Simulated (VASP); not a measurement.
AgAu under changes of volume

One of the cells (17.520 Å³/atom); the others are scaled copies at fixed shape and fractional positions:

```xyz
2
Lattice="2.9298 0.0000 0.0000 -1.4649 2.5373 0.0000 0.0000 0.0000 4.7137" Properties=species:S:1:pos:R:3 pbc="T T T"
Au    1.4649    0.8458    0.0000
Ag    0.0000    0.0000    2.3569
```

The cell comes from a database or a generator and needn't be the stable form of this composition.

```yaml
Program: VASP 6.6.1
Functional: r2SCAN
Potentials_or_basis: VASP PAW PBE potentials, release 64 (Au, Ag)
Cutoff: 520 eV
k_mesh: 8 × 8 × 6
Occupations: fermi-dirac, width 0.05 eV
Spin: no spin polarisation
```

| volume (Å³/atom) | energy over the lowest point (meV/atom) | pressure (GPa) |
| --- | --- | --- |
| 16.819 | 12.25 | 5.6 |
| 17.170 | ? | ? |
| 17.520 | 0.00 | 0.0 |
| 17.871 | 2.43 | -2.4 |
| 18.221 | 9.64 | -4.4 |

Problem. What does the run at 17.170 Å³/atom give?

Solution. Energy over the lowest point 3.05 meV/atom; pressure 2.6 GPa.

Worked out: A Birch-Murnaghan fit of order 2 (a polynomial in V^(-2/3)) to the other rows has its minimum at 17.54 Å³/atom with B0 = V·E''(V) = 124 GPa at fixed shape and positions, which overstates the stiffness. It gives 3.12 meV/atom at 17.170 Å³/atom, against the run's 3.05, and -dE/dV = 2.7 GPa, against 2.6.

Energies are extrapolated to zero smearing.

Caveats: the PAW data sets were made with another functional, which shifts forces and pressure a little.

Cost: 5 timed runs behind this (r2SCAN equation of state; inputs of 2 atoms) took 69 to 78 s of wall time each (median 76 s), on one MPI rank of AMD EPYC 9R45 (Zen 5). Launch command: `mpirun -np 1 vasp_std > vasp.out`. The hosts were shared, so the times are rough.
